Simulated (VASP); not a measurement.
# LiZn (Fd-3m) in VASP: notebook

The runs below take LiZn through single point, with PBEsol.

Program: VASP 6.6.1. These are calculated values, not measurements. Logs are shortened: lines on timing, memory, paths and dates and some standing lists are left out, and cuts for length are marked.

**1. The crystal as given**

Symmetry: Fd-3m, No. 227, cubic system. The conventional cell has a = 5.968 Å, b = 5.968 Å, c = 5.968 Å, α = 90.00°, β = 90.00°, γ = 90.00°. Li (site symmetry -43m) has 4 Li at 2.58 Å and 4 Zn at 2.58 Å as nearest neighbours. Zn (site symmetry -43m) has 4 Li at 2.58 Å and 4 Zn at 2.58 Å as nearest neighbours.

**2. Single point, PBEsol**

Input file INCAR:

```
SYSTEM = LiZn
  PREC = Accurate
  ENCUT = 520
  EDIFF = 1E-6
  ISMEAR = 0
  SIGMA = 0.05
  LREAL = .FALSE.
  LASPH = .TRUE.
  NELM = 60
  ALGO = Normal
  ISIF = 2
  LWAVE = .FALSE.
  LCHARG = .TRUE.
  GGA = PS
  LELF = .TRUE.
  LVHAR = .TRUE.
  NBANDS = 23
```

Input file KPOINTS:

```
regular mesh
0
G
  8 8 8
  0 0 0
```

Input file POSCAR:

```
LiZn
1.0
    0.0000000000      2.9842137269      2.9842137269
    2.9842137269      0.0000000000      2.9842137269
    2.9842137269      2.9842137269      0.0000000000
Li Zn
2 2
Direct
    0.5000000000      0.5000000000      0.5000000000
    0.7500000000      0.7500000000      0.7500000000
    0.0000000000      0.0000000000      0.0000000000
    0.2500000000      0.2500000000      0.2500000000
```

Potentials or basis: VASP PAW PBE potentials, release 64 (Li_sv, Zn).

Launch:

```bash
cat potpaw_PBE.64/Li_sv/POTCAR potpaw_PBE.64/Zn/POTCAR > POTCAR
mpirun -np 1 vasp_std > vasp.out
```

OUTCAR:

```text
SYSTEM = LiZn
   PREC = Accurate
   ENCUT = 520
   EDIFF = 1E-6
   ISMEAR = 0
   LREAL = .FALSE.
   LASPH = .TRUE.
   NELM = 60
   ISIF = 2
   GGA = PS

 ion  position               nearest neighbor table
   1  0.500  0.500  0.500-   4 2.58   4 2.58   4 2.58   2 2.58   4 2.58   2 2.58   2 2.58   2 2.58

   2  0.750  0.750  0.750-   1 2.58   1 2.58   1 2.58   1 2.58   3 2.58   3 2.58   3 2.58   3 2.58

   3  0.000  0.000  0.000-   2 2.58   2 2.58   2 2.58   2 2.58   4 2.58   4 2.58   4 2.58   4 2.58

   4  0.250  0.250  0.250-   3 2.58   3 2.58   3 2.58   1 2.58   3 2.58   1 2.58   1 2.58   1 2.58

  LATTYP: Found a face centered cubic cell.
 ALAT       =     5.9684274538

  Lattice vectors:

 A1 = (   0.0000000000,   2.9842137269,   2.9842137269)
 A2 = (   2.9842137269,   0.0000000000,   2.9842137269)
 A3 = (   2.9842137269,   2.9842137269,   0.0000000000)

Analysis of symmetry for initial positions (statically):
=====================================================================
 Subroutine PRICEL returns:
 Original cell was already a primitive cell.

 Routine SETGRP: Setting up the symmetry group for a
 face centered cubic supercell.

 Subroutine GETGRP returns: Found 48 space group operations
 (whereof 24 operations were pure point group operations)
 out of a pool of 48 trial point group operations.

The static configuration has the point symmetry T_d .
 The point group associated with its full space group is O_h .

Analysis of symmetry for dynamics (positions and initial velocities):
=====================================================================
 Subroutine PRICEL returns:
 Original cell was already a primitive cell.

 Routine SETGRP: Setting up the symmetry group for a
 face centered cubic supercell.

 Subroutine GETGRP returns: Found 48 space group operations
 (whereof 24 operations were pure point group operations)
 out of a pool of 48 trial point group operations.

The dynamic configuration has the point symmetry T_d .
 The point group associated with its full space group is O_h .

 Subroutine INISYM returns: Found 48 space group operations
 (whereof 24 operations are pure point group operations),
 and found     1 'primitive' translations

----------------------------------------------------------------------------------------

                                     Primitive cell

  volume of cell :      53.1520

  direct lattice vectors                    reciprocal lattice vectors
     0.000000000  2.984213727  2.984213727    -0.167548321  0.167548321  0.167548321
[... 88 lines left out ...]
   ENCUT  =  520.0 eV  38.22 Ry    6.18 a.u.   7.85  7.85  7.85*2*pi/ulx,y,z
   NELM   =     60;   NELMIN=  2; NELMDL= -5     # of ELM steps
   EDIFF  = 0.1E-05   stopping-criterion for ELM
   LREAL  =      F    real-space projection
   EDIFFG = 0.1E-04   stopping-criterion for IOM
   NSW    =      0    number of steps for IOM
   IBRION =     -1    ionic relax: 0-MD 1-quasi-New 2-CG
   NFREE  =      0    steps in history (QN), initial steepest desc. (CG)
   ISIF   =      2    stress and relaxation
   ISYM   =      2    0-nonsym 1-usesym 2-fastsym
   POTIM  = 0.5000    time-step for ionic-motion
   TEBEG  =    0.0;   TEEND  =   0.0 temperature during run
   PSTRESS=    0.0 pullay stress
   NELECT =      30.0000    total number of electrons
   NUPDOWN=      -1.0000    fix difference up-down
   EMIN   =  10.00;   EMAX   =-10.00  energy-range for DOS
   EFERMI =   0.00;   METHOD = LEGACY
   ISMEAR =     0;   SIGMA  =   0.05  broadening in eV -4-tet -1-fermi 0-gaus
   EFERMI_NEDOS =   21; number of points for ismear=-14 and -15
   IALGO  =     38    algorithm
   IMIX   =      4    mixing-type and parameters
     AMIX     =   0.40;   BMIX     =  1.00
     AMIX_MAG =   1.60;   BMIX_MAG =  1.00
  volume/ion in A,a.u.               =      13.29        89.67
  Fermi-wavevector in a.u.,A,eV,Ry     =   1.352930  2.556667 24.904370  1.830420
  Thomas-Fermi vector in A             =   2.480228
   LORBIT       =      0    0 simple, 1 ext, 2 COOP (PROOUT), +10 PAW based schemes
   GGA     = PS    functional components
   LHFCALC =     F    Hartree Fock is set to
   AEXX    =    0.0000 exact exchange contribution
   IVDW    =     0    specifies the selected vdW correction
   LEPSILON=     F    determine dielectric tensor
   LRPA    =     F    only Hartree local field effects (RPA)
 non-spin polarized calculation
 Gauss-broadening in eV      SIGMA  =   0.05
  energy-cutoff  :      520.00
  volume of cell :       53.15
 maximum number of plane-waves:      1459
   NGX = 15   NGY = 15   NGZ = 15

 number of electron      29.9999994 magnetization

 Free energy of the ion-electron system (eV)
  ---------------------------------------------------
  ext. energy  EPLUGINS =         0.00000000
  ---------------------------------------------------
  free energy    TOTEN  =        -7.90137981 eV

  energy without entropy =       -7.90107809  energy(sigma->0) =       -7.90122895

 E-fermi :   2.3778     XC(G=0): -10.3552

 val. band max:        2.3161245335   @ k =   0.5000   0.2500   0.0000
 cond. band min:       2.5543038574   @ k =  -0.3750   0.2500   0.1250
 fundamental gap:      0.2381793239
 Fermi energy:         2.3778411124

 k-point     1 :       0.0000    0.0000    0.0000
  band No.  band energies     occupation
      1     -42.6527      2.00000
      2     -42.5730      2.00000
      3      -5.5988      2.00000
      4      -4.9830      2.00000
      5      -4.9830      2.00000
      6      -4.9830      2.00000
[... 613 lines left out ...]
     22      11.8746      0.00000
     23      14.4326      0.00000

 [... further k-points ...]
[... 5 lines left out ...]
  --------------------------------------------------------------------------------------
  -------------------------------------------------------------------------------------
  Total        0.7432102      0.7432102      0.7432102     -0.0000000     -0.0000000     -0.0000000
  in kB       22.4028104     22.4028104     22.4028104     -0.0000000     -0.0000000     -0.0000000
  external PRESSURE =      22.4028104 kB  Pullay stress =       0.0000000 kB

 VOLUME and BASIS-vectors are now :
 -----------------------------------------------------------------------------
  energy-cutoff  :      520.00
  volume of cell :       53.15
      direct lattice vectors                 reciprocal lattice vectors
     0.000000000  2.984213727  2.984213727    -0.167548321  0.167548321  0.167548321
     2.984213727  0.000000000  2.984213727     0.167548321 -0.167548321  0.167548321
     2.984213727  2.984213727  0.000000000     0.167548321  0.167548321 -0.167548321

 POSITION                                       TOTAL-FORCE (eV/Angst)
 -----------------------------------------------------------------------------------
      2.98421      2.98421      2.98421         0.000000      0.000000     -0.000000
      4.47632      4.47632      4.47632        -0.000000      0.000000     -0.000000
      0.00000      0.00000      0.00000        -0.000000     -0.000000     -0.000000
      1.49211      1.49211      1.49211         0.000000      0.000000      0.000000
 -----------------------------------------------------------------------------------
    total drift:                               -0.000000      0.000000      0.000000

  FREE ENERGIE OF THE ION-ELECTRON SYSTEM (eV)
  ---------------------------------------------------
  free  energy   TOTEN  =        -7.9013798104 eV

  energy  without entropy=       -7.9010780876  energy(sigma->0) =       -7.90122895
```

It took 23 s on 1 thread of Intel Xeon Platinum 8375C at 2.90GHz (Ice Lake), shared host; peak memory 0.18 GiB.

What came out:

```
Free energy            : -7.9014 eV
Band gap on the k mesh : none (metal or under the smearing width)
```

Levels at points of the mesh, in eV from the Fermi level:
```csv
k point,band 12,band 13,band 14,band 15,band 16,band 17,band 18,band 19
"(0.00, 0.00, 0.00)",-6.64,-6.64,3.78,3.78,3.78,3.89,3.89,3.89
"(0.50, 0.00, 0.00)",-6.67,-5.50,-3.84,1.96,1.96,3.38,3.38,4.24
"(0.50, 0.50, 0.00)",-6.63,-4.14,-4.14,-1.01,-1.01,3.18,3.18,11.15
```

Caveat: the cutoff is under 1.25 times the usual one of these potentials, so pressure, stress and relaxed cells hold a basis-set (Pulay) error; the PAW data sets were made with another functional, which shifts forces and pressure a little.

**3. Single point, PBEsol**

This run uses another cell than the first one, of 13.56 Å³/atom, 1.021 times its volume.

Input file INCAR:

```
SYSTEM = LiZn
PREC = Accurate
ENCUT = 520
EDIFF = 1E-6
ISMEAR = 0
SIGMA = 0.05
LREAL = .False.
LASPH = .True.
NELM = 100
ALGO = Fast
ISIF = 2
LWAVE = .False.
LCHARG = .True.
GGA = PS
LELF = .True.
LVHAR = .True.
NBANDS = 23
```

Input file KPOINTS:

```
Automatic mesh
0
Gamma
  8 8 8
  0 0 0
```

Input file POSCAR:

```
LiZn
1.0
    0.0000000000      3.0047951616      3.0047951616
    3.0047951616      0.0000000000      3.0047951616
    3.0047951616      3.0047951616      0.0000000000
Li Zn
2 2
Direct
    0.5000000000      0.5000000000      0.5000000000
    0.7500000000      0.7500000000      0.7500000000
    0.0000000000      0.0000000000      0.0000000000
    0.2500000000      0.2500000000      0.2500000000
```

Potentials or basis: VASP PAW PBE potentials, release 64 (Li_sv, Zn).

Launch:

```bash
cat potpaw_PBE.64/Li_sv/POTCAR potpaw_PBE.64/Zn/POTCAR > POTCAR
mpirun -np 1 vasp_std > vasp.out
```

OUTCAR:

```text
SYSTEM = LiZn
   PREC = Accurate
   ENCUT = 520
   EDIFF = 1E-6
   ISMEAR = 0
   LREAL = .False.
   LASPH = .True.
   NELM = 100
   ISIF = 2
   GGA = PS

 ion  position               nearest neighbor table
   1  0.500  0.500  0.500-   4 2.60   4 2.60   4 2.60   2 2.60   4 2.60   2 2.60   2 2.60   2 2.60

   2  0.750  0.750  0.750-   1 2.60   1 2.60   1 2.60   1 2.60   3 2.60   3 2.60   3 2.60   3 2.60

   3  0.000  0.000  0.000-   2 2.60   2 2.60   2 2.60   2 2.60   4 2.60   4 2.60   4 2.60   4 2.60

   4  0.250  0.250  0.250-   3 2.60   3 2.60   3 2.60   1 2.60   3 2.60   1 2.60   1 2.60   1 2.60
[... 829 lines left out ...]
  --------------------------------------------------------------------------------------
  -------------------------------------------------------------------------------------
  Total        0.3249257      0.3249257      0.3249257      0.0000000     -0.0000000     -0.0000000
  in kB        9.5944497      9.5944497      9.5944497      0.0000000     -0.0000000     -0.0000000
  external PRESSURE =       9.5944497 kB  Pullay stress =       0.0000000 kB

 VOLUME and BASIS-vectors are now :
 -----------------------------------------------------------------------------
  energy-cutoff  :      520.00
  volume of cell :       54.26
      direct lattice vectors                 reciprocal lattice vectors
     0.000000000  3.004795162  3.004795162    -0.166400694  0.166400694  0.166400694
     3.004795162  0.000000000  3.004795162     0.166400694 -0.166400694  0.166400694
     3.004795162  3.004795162  0.000000000     0.166400694  0.166400694 -0.166400694

 POSITION                                       TOTAL-FORCE (eV/Angst)
 -----------------------------------------------------------------------------------
      3.00480      3.00480      3.00480         0.000000      0.000000      0.000000
      4.50719      4.50719      4.50719        -0.000000     -0.000000     -0.000000
      0.00000      0.00000      0.00000        -0.000000     -0.000000     -0.000000
      1.50240      1.50240      1.50240         0.000000      0.000000      0.000000
 -----------------------------------------------------------------------------------
    total drift:                                0.000000      0.000000      0.000000

  FREE ENERGIE OF THE ION-ELECTRON SYSTEM (eV)
  ---------------------------------------------------
  free  energy   TOTEN  =        -7.9143198269 eV

  energy  without entropy=       -7.9140179818  energy(sigma->0) =       -7.91416890
```

OSZICAR:

```text
N       E                     dE             d eps       ncg     rms          rms(c)
DAV:   1     0.161581564993E+03    0.16158E+03   -0.14594E+04  1334   0.177E+03
DAV:   2     0.639048045717E+01   -0.15519E+03   -0.14909E+03  1348   0.341E+02
DAV:   3    -0.825401256819E+01   -0.14644E+02   -0.14397E+02  2346   0.841E+01
DAV:   4    -0.870013163744E+01   -0.44612E+00   -0.44503E+00  1582   0.134E+01
DAV:   5    -0.870656539487E+01   -0.64338E-02   -0.64333E-02  1882   0.154E+00    0.491E+00
RMM:   6    -0.799736384228E+01    0.70920E+00   -0.36716E+00  1606   0.185E+01    0.303E+00
RMM:   7    -0.793294898208E+01    0.64415E-01   -0.17635E-01  1774   0.473E+00    0.111E+00
RMM:   8    -0.791453749794E+01    0.18411E-01   -0.19338E-02  1811   0.122E+00    0.162E-01
RMM:   9    -0.791411384125E+01    0.42366E-03   -0.36343E-03  1957   0.427E-01    0.435E-02
RMM:  10    -0.791420532250E+01   -0.91481E-04   -0.10748E-03  2047   0.271E-01    0.230E-02
RMM:  11    -0.791425476585E+01   -0.49443E-04   -0.45242E-04  2085   0.156E-01    0.145E-02
RMM:  12    -0.791428390263E+01   -0.29137E-04   -0.22790E-04  2007   0.103E-01    0.350E-03
RMM:  13    -0.791429964128E+01   -0.15739E-04   -0.10954E-04  1908   0.629E-02    0.292E-03
RMM:  14    -0.791430943554E+01   -0.97943E-05   -0.68384E-05  1791   0.428E-02    0.197E-03
RMM:  15    -0.791431488102E+01   -0.54455E-05   -0.33343E-05  1747   0.307E-02    0.316E-03
RMM:  16    -0.791431759471E+01   -0.27137E-05   -0.17174E-05  1646   0.206E-02    0.359E-03
RMM:  17    -0.791431888201E+01   -0.12873E-05   -0.90965E-06  1582   0.150E-02    0.366E-03
RMM:  18    -0.791431982692E+01   -0.94491E-06   -0.49868E-06  1492   0.117E-02
   1 F= -.79143198E+01 E0= -.79141689E+01  d E =-.301845E-03
```

stdout:

```text
POSCAR found type information on POSCAR LiZn
 POSCAR found :  2 types and       4 ions
 scaLAPACK will be used
 -----------------------------------------------------------------------------
|                                                                             |
|                                                                             |
|     You enforced a specific xc type in the INCAR file but a different       |
|     I HOPE YOU KNOW WHAT YOU ARE DOING!                                     |
|                                                                             |
 -----------------------------------------------------------------------------

 LDA part: xc-table for (Slater+PW92), standard interpolation
 POSCAR, INCAR and KPOINTS ok, starting setup
 FFT: planning ... GRIDC
 FFT: planning ... GRID_SOFT
 FFT: planning ... GRID
 WAVECAR not read
 entering main loop
```

It took 36 s on 1 thread of Intel Xeon Platinum 8375C at 2.90GHz (Ice Lake), shared host; peak memory 0.18 GiB.

What came out:

```
Free energy            : -7.9143 eV
Band gap on the k mesh : none (metal or under the smearing width)
```

Caveat: the cutoff is under 1.25 times the usual one of these potentials, so pressure, stress and relaxed cells hold a basis-set (Pulay) error; the PAW data sets were made with another functional, which shifts forces and pressure a little.

(Part 1 of 2 ends here.)
